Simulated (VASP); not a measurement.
# ZrPbO3 (Pm-3m) in VASP: a series of runs

ZrPbO3 is run at these levels: PBEsol; tasks: single point.

Everything below comes from runs of VASP 6.6.1. Logs are shortened: lines on timing, memory, paths and dates and some standing lists are left out, and cuts for length are marked.

### Step 1. The cell of the first run

It takes space group Pm-3m (No. 221, cubic). The conventional cell has a = 3.872 Å, b = 3.872 Å, c = 3.872 Å, α = 90.00°, β = 90.00°, γ = 90.00°. Within 2.6 Å of Zr (site symmetry m-3m) lie 6 O at 1.94 Å. Within 3.6 Å of Pb (site symmetry m-3m) lie 12 O at 2.74 Å and 8 Zr at 3.35 Å. O (site symmetry 4/mmm) has 2 Zr at 1.94 Å within 2.6 Å.

### Step 2. Single point, PBEsol (strain -0.080 along x and y, -0.080 along z)

INCAR reads:

```
SYSTEM = ZrPbO3
PREC = Accurate ; ENCUT = 520
EDIFF = 1E-6 ; ISMEAR = 0
SIGMA = 0.05 ; LREAL = .False.
LASPH = .True. ; NELM = 80
ALGO = Normal ; ISIF = 2
LWAVE = .False. ; LCHARG = .False.
GGA = PS ; NBANDS = 30
```

KPOINTS reads:

```
regular mesh
0
Gamma
  6 6 6
  0 0 0
```

POSCAR reads:

```
ZrPbO3
1.0
    3.8722183600      0.0000000000      0.0000000000
    0.0000000000      3.8722183600      0.0000000000
    0.0000000000      0.0000000000      3.8722183600
Zr Pb O
1 1 3
Direct
    0.0000000000      0.0000000000      0.0000000000
    0.5000000000      0.5000000000      0.5000000000
    0.5000000000      0.0000000000      0.0000000000
    0.0000000000      0.0000000000      0.5000000000
    0.0000000000      0.5000000000      0.0000000000
```

Potentials or basis: VASP PAW PBE potentials, release 64 (Zr_sv, Pb_d, O).

Command:

```
$ cat potpaw_PBE.64/Zr_sv/POTCAR potpaw_PBE.64/Pb_d/POTCAR potpaw_PBE.64/O/POTCAR > POTCAR
$ mpirun -np 1 vasp_std > vasp.out
```

OUTCAR:

```text
SYSTEM = ZrPbO3
   PREC = Accurate
   ENCUT = 520
   EDIFF = 1E-6
   ISMEAR = 0
   LREAL = .False.
   LASPH = .True.
   NELM = 80
   ISIF = 2
   GGA = PS

 ion  position               nearest neighbor table
   1  0.000  0.000  0.000-   3 1.94   4 1.94   5 1.94   4 1.94   5 1.94   3 1.94   2 3.35   2 3.35
                             2 3.35   2 3.35   2 3.35   2 3.35   2 3.35   2 3.35
   2  0.500  0.500  0.500-   3 2.74   4 2.74   5 2.74   3 2.74   5 2.74   3 2.74   4 2.74   3 2.74
                             4 2.74   5 2.74   5 2.74   4 2.74   1 3.35   1 3.35   1 3.35   1 3.35
   3  0.500  0.000  0.000-   1 1.94   1 1.94   2 2.74   2 2.74   2 2.74   2 2.74
   4  0.000  0.000  0.500-   1 1.94   1 1.94   2 2.74   2 2.74   2 2.74   2 2.74
   5  0.000  0.500  0.000-   1 1.94   1 1.94   2 2.74   2 2.74   2 2.74   2 2.74

  LATTYP: Found a simple cubic cell.
 ALAT       =     3.8722183600

  Lattice vectors:

 A1 = (   3.8722183600,   0.0000000000,   0.0000000000)
 A2 = (   0.0000000000,   3.8722183600,   0.0000000000)
 A3 = (   0.0000000000,   0.0000000000,   3.8722183600)

Analysis of symmetry for initial positions (statically):
=====================================================================
 Subroutine PRICEL returns:
 Original cell was already a primitive cell.

 Routine SETGRP: Setting up the symmetry group for a
 simple cubic supercell.

 Subroutine GETGRP returns: Found 48 space group operations
 (whereof 48 operations were pure point group operations)
 out of a pool of 48 trial point group operations.

The static configuration has the point symmetry O_h .

Analysis of symmetry for dynamics (positions and initial velocities):
=====================================================================
 Subroutine PRICEL returns:
 Original cell was already a primitive cell.

 Routine SETGRP: Setting up the symmetry group for a
 simple cubic supercell.

 Subroutine GETGRP returns: Found 48 space group operations
 (whereof 48 operations were pure point group operations)
 out of a pool of 48 trial point group operations.

The dynamic configuration has the point symmetry O_h .

 Subroutine INISYM returns: Found 48 space group operations
 (whereof 48 operations are pure point group operations),
 and found     1 'primitive' translations

----------------------------------------------------------------------------------------

                                     Primitive cell

  volume of cell :      58.0603

  direct lattice vectors                    reciprocal lattice vectors
     3.872218360  0.000000000  0.000000000     0.258249899  0.000000000  0.000000000
     0.000000000  3.872218360  0.000000000     0.000000000  0.258249899  0.000000000
     0.000000000  0.000000000  3.872218360     0.000000000  0.000000000  0.258249899

  length of vectors
     3.872218360  3.872218360  3.872218360     0.258249899  0.258249899  0.258249899

  position of ions in fractional coordinates (direct lattice)
     0.000000000  0.000000000  0.000000000
     0.500000000  0.500000000  0.500000000
     0.500000000  0.000000000  0.000000000
     0.000000000  0.000000000  0.500000000
     0.000000000  0.500000000  0.000000000

  ion indices of the primitive-cell ions
   primitive index   ion index
                 1           1
                 2           2
                 3           3
                 4           4
                 5           5

----------------------------------------------------------------------------------------

 KPOINTS: regular mesh

Automatic generation of k-mesh.
 Grid dimensions read from file:
 generate k-points for:    6    6    6

 Generating k-lattice:

  Cartesian coordinates                     Fractional coordinates (reciprocal lattice)
     0.043041650  0.000000000  0.000000000     0.166666667  0.000000000  0.000000000
     0.000000000  0.043041650  0.000000000     0.000000000  0.166666667  0.000000000
     0.000000000  0.000000000  0.043041650     0.000000000  0.000000000  0.166666667

  Length of vectors
     0.043041650  0.043041650  0.043041650

  Shift w.r.t. Gamma in fractional coordinates (k-lattice)
     0.000000000  0.000000000  0.000000000

 Subroutine IBZKPT returns following result:
 ===========================================

 Found     20 irreducible k-points:

 Following reciprocal coordinates:
            Coordinates               Weight
  0.000000  0.000000  0.000000      1.000000
  0.166667  0.000000  0.000000      6.000000
  0.333333  0.000000  0.000000      6.000000
  0.500000  0.000000  0.000000      3.000000
  0.166667  0.166667  0.000000     12.000000
  0.333333  0.166667  0.000000     24.000000
[... 12 lines left out ...]
  0.500000  0.500000  0.333333      6.000000
  0.500000  0.500000  0.500000      1.000000
   k-points           NKPTS =     20   k-points in BZ     NKDIM =     20   number of bands    NBANDS=     30
   number of dos      NEDOS =    301   number of ions     NIONS =      5
   total plane-waves  NPLWV =  27000
   dimension x,y,z NGX =    30 NGY =   30 NGZ =   30
   dimension x,y,z NGXF=    60 NGYF=   60 NGZF=   60
   ions per type =               1   1   3
   NGX,Y,Z   is equivalent  to a cutoff of  12.88, 12.88, 12.88 a.u.
   NGXF,Y,Z  is equivalent  to a cutoff of  25.76, 25.76, 25.76 a.u.
 SYSTEM =  ZrPbO3
   PREC   = accura    normal or accurate (medium, high low for compatibility)
   ISTART =      0    job   : 0-new  1-cont  2-samecut
   ICHARG =      2    charge: 1-file 2-atom 10-const
   ISPIN  =      1    spin polarized calculation?
   LNONCOLLINEAR =      F non collinear calculations
   LSORBIT =      F    spin-orbit coupling
   LASPH  =      T    aspherical Exc in radial PAW
   ENCUT  =  520.0 eV  38.22 Ry    6.18 a.u.   7.20  7.20  7.20*2*pi/ulx,y,z
   NELM   =     80;   NELMIN=  2; NELMDL= -5     # of ELM steps
   EDIFF  = 0.1E-05   stopping-criterion for ELM
   LREAL  =      F    real-space projection
   EDIFFG = 0.1E-04   stopping-criterion for IOM
   NSW    =      0    number of steps for IOM
   IBRION =     -1    ionic relax: 0-MD 1-quasi-New 2-CG
   NFREE  =      0    steps in history (QN), initial steepest desc. (CG)
   ISIF   =      2    stress and relaxation
   ISYM   =      2    0-nonsym 1-usesym 2-fastsym
   POTIM  = 0.5000    time-step for ionic-motion
   TEBEG  =    0.0;   TEEND  =   0.0 temperature during run
   PSTRESS=    0.0 pullay stress
   NELECT =      44.0000    total number of electrons
   NUPDOWN=      -1.0000    fix difference up-down
   EMIN   =  10.00;   EMAX   =-10.00  energy-range for DOS
   EFERMI =   0.00;   METHOD = LEGACY
   ISMEAR =     0;   SIGMA  =   0.05  broadening in eV -4-tet -1-fermi 0-gaus
   EFERMI_NEDOS =   21; number of points for ismear=-14 and -15
   IALGO  =     38    algorithm
   IMIX   =      4    mixing-type and parameters
     AMIX     =   0.40;   BMIX     =  1.00
     AMIX_MAG =   1.60;   BMIX_MAG =  1.00
  volume/ion in A,a.u.               =      11.61        78.36
  Fermi-wavevector in a.u.,A,eV,Ry     =   1.492563  2.820534 30.310284  2.227743
  Thomas-Fermi vector in A             =   2.605075
   LORBIT       =      0    0 simple, 1 ext, 2 COOP (PROOUT), +10 PAW based schemes
   GGA     = PS    functional components
   LHFCALC =     F    Hartree Fock is set to
   AEXX    =    0.0000 exact exchange contribution
   IVDW    =     0    specifies the selected vdW correction
   LEPSILON=     F    determine dielectric tensor
   LRPA    =     F    only Hartree local field effects (RPA)
 non-spin polarized calculation
 Gauss-broadening in eV      SIGMA  =   0.05
  energy-cutoff  :      520.00
  volume of cell :       58.06
 maximum number of plane-waves:      1596
 NGX is ok and might be reduce to    30
   NGX = 15   NGY = 15   NGZ = 15

 number of electron      44.0000016 magnetization

 Free energy of the ion-electron system (eV)
  ---------------------------------------------------
  ext. energy  EPLUGINS =         0.00000000
  ---------------------------------------------------
  free energy    TOTEN  =       -39.25639396 eV

  energy without entropy =      -39.25639396  energy(sigma->0) =      -39.25639396

 E-fermi :   8.5873     XC(G=0): -12.3654

 val. band max:        8.2187550159   @ k =   0.5000   0.0000   0.0000
 cond. band min:      10.5370366740   @ k =   0.5000   0.0000   0.0000
 fundamental gap:      2.3182816580
 Fermi energy:         8.5872591081

 k-point     1 :       0.0000    0.0000    0.0000
  band No.  band energies     occupation
      1     -38.0254      2.00000
      2     -16.6549      2.00000
      3     -16.6549      2.00000
      4     -16.6549      2.00000
      5      -9.8724      2.00000
      6      -9.3652      2.00000
[... 22 lines left out ...]
     29      17.3051      0.00000
     30      17.3051      0.00000

 k-point     2 :       0.1667    0.0000    0.0000
  band No.  band energies     occupation
      1     -38.0221      2.00000
      2     -16.8626      2.00000
      3     -16.6502      2.00000
      4     -16.6502      2.00000
      5      -9.7048      2.00000
      6      -9.3184      2.00000
[... 22 lines left out ...]
     29      17.5464      0.00000
     30      18.2983      0.00000

 k-point     3 :       0.3333    0.0000    0.0000
  band No.  band energies     occupation
      1     -38.0156      2.00000
      2     -17.2262      2.00000
      3     -16.6408      2.00000
      4     -16.6408      2.00000
      5      -9.5365      2.00000
      6      -9.2145      2.00000
[... 22 lines left out ...]
     29      17.7442      0.00000
     30      19.1454      0.00000

 k-point     4 :       0.5000    0.0000    0.0000
  band No.  band energies     occupation
      1     -38.0123      2.00000
      2     -17.3884      2.00000
      3     -16.6361      2.00000
      4     -16.6361      2.00000
      5      -9.4680      2.00000
      6      -9.1562      2.00000
[... 484 lines left out ...]
     29      20.4048      0.00000
     30      21.4778      0.00000

 k-point    19 :       0.5000    0.5000    0.3333
  band No.  band energies     occupation
      1     -37.9898      2.00000
      2     -17.3363      2.00000
      3     -17.3363      2.00000
      4     -17.1719      2.00000
      5      -8.2424      2.00000
      6      -7.9095      2.00000
[... 22 lines left out ...]
     29      19.9058      0.00000
     30      20.8771      0.00000

 k-point    20 :       0.5000    0.5000    0.5000
  band No.  band energies     occupation
      1     -37.9866      2.00000
      2     -17.3314      2.00000
      3     -17.3314      2.00000
      4     -17.3314      2.00000
      5      -7.9727      2.00000
      6      -7.9727      2.00000
[... 22 lines left out ...]
     29      19.6815      0.00000
     30      19.6815      0.00000

------------------------ aborting loop because EDIFF is reached ----------------------------------------

  FORCE on cell =-STRESS in cart. coord.  units (eV):
  Direction    XX          YY          ZZ          XY          YZ          ZX
  --------------------------------------------------------------------------------------
  -------------------------------------------------------------------------------------
  Total       19.3762831     19.3762831     19.3762831     -0.0000000      0.0000000     -0.0000000
  in kB      534.6893509    534.6893509    534.6893509     -0.0000000      0.0000000     -0.0000000
  external PRESSURE =     534.6893509 kB  Pullay stress =       0.0000000 kB

 VOLUME and BASIS-vectors are now :
 -----------------------------------------------------------------------------
  energy-cutoff  :      520.00
  volume of cell :       58.06
      direct lattice vectors                 reciprocal lattice vectors
     3.872218360  0.000000000  0.000000000     0.258249899  0.000000000  0.000000000
     0.000000000  3.872218360  0.000000000     0.000000000  0.258249899  0.000000000
     0.000000000  0.000000000  3.872218360     0.000000000  0.000000000  0.258249899

 POSITION                                       TOTAL-FORCE (eV/Angst)
 -----------------------------------------------------------------------------------
      0.00000      0.00000      0.00000         0.000000      0.000000      0.000000
      1.93611      1.93611      1.93611         0.000000      0.000000      0.000000
      1.93611      0.00000      0.00000         0.000000      0.000000      0.000000
      0.00000      0.00000      1.93611         0.000000      0.000000      0.000000
      0.00000      1.93611      0.00000         0.000000      0.000000      0.000000
 -----------------------------------------------------------------------------------
    total drift:                                0.000000     -0.000000      0.000000

  FREE ENERGIE OF THE ION-ELECTRON SYSTEM (eV)
  ---------------------------------------------------
  free  energy   TOTEN  =       -39.2563939568 eV

  energy  without entropy=      -39.2563939568  energy(sigma->0) =      -39.25639396
```

Wall time 50 s (1 thread of Intel Xeon 8259CL, shared host); peak memory 0.19 GiB.

Results:

```
Free energy            : -39.2564 eV
Pressure               : 53.5 GPa
Band gap on the k mesh : 2.32 eV
```

Caveat: the cell differs from its parent crystal (strain -0.080 along x and y, -0.080 along z); the cell stands under pressure; the PAW data sets were made with another functional, which shifts forces and pressure a little; spin-orbit coupling is left out, which moves the levels of the heavy elements. A k mesh can miss the band edges.

### Step 3. Single point, PBEsol (strain -0.040 along x and y, -0.040 along z)

INCAR is that of step 2.

KPOINTS reads:

```
Automatic mesh
0
Gamma
  6 6 6
  0 0 0
```

POSCAR: that of step 2 with these lines changed.

```diff
@@ -2,5 +2,5 @@
 1.0
-    3.8722183600      0.0000000000      0.0000000000
-    0.0000000000      3.8722183600      0.0000000000
-    0.0000000000      0.0000000000      3.8722183600
+    4.0405756800      0.0000000000      0.0000000000
+    0.0000000000      4.0405756800      0.0000000000
+    0.0000000000      0.0000000000      4.0405756800
 Zr Pb O
```

Potentials or basis: VASP PAW PBE potentials, release 64 (Zr_sv, Pb_d, O).

Command:

```
$ cat potpaw_PBE.64/Zr_sv/POTCAR potpaw_PBE.64/Pb_d/POTCAR potpaw_PBE.64/O/POTCAR > POTCAR
$ mpirun -np 1 vasp_std > vasp.out
```

Run time: 59 s. Hardware: 1 thread of Intel Xeon 8259CL, shared host; peak memory 0.19 GiB.

It converged, with:

| Property | Result |
| --- | --- |
| Free energy | -40.8626 eV |
| Pressure | 15.0 GPa |
| Band gap on the k mesh | 2.37 eV |

Levels at points of the mesh, in eV from the valence-band top:
| k point | band 19 | band 20 | band 21 | band 22 | band 23 | band 24 | band 25 | band 26 |
| --- | --- | --- | --- | --- | --- | --- | --- | --- |
| (0.00, 0.00, 0.00) | -1.36 | -0.43 | -0.43 | -0.43 | 3.71 | 3.71 | 3.71 | 6.87 |
| (0.50, 0.00, 0.00) | -1.61 | -0.49 | -0.49 | 0.00 | 2.37 | 3.75 | 5.31 | 5.31 |
| (0.50, 0.50, 0.00) | -2.49 | -1.63 | -0.72 | -0.19 | 4.39 | 4.63 | 4.63 | 6.25 |
| (0.50, 0.50, 0.50) | -3.74 | -0.23 | -0.23 | -0.23 | 5.97 | 5.97 | 5.97 | 7.77 |

Caveat: the cell differs from its parent crystal (strain -0.040 along x and y, -0.040 along z); the cell stands under pressure; the PAW data sets were made with another functional, which shifts forces and pressure a little; spin-orbit coupling is left out, which moves the levels of the heavy elements.
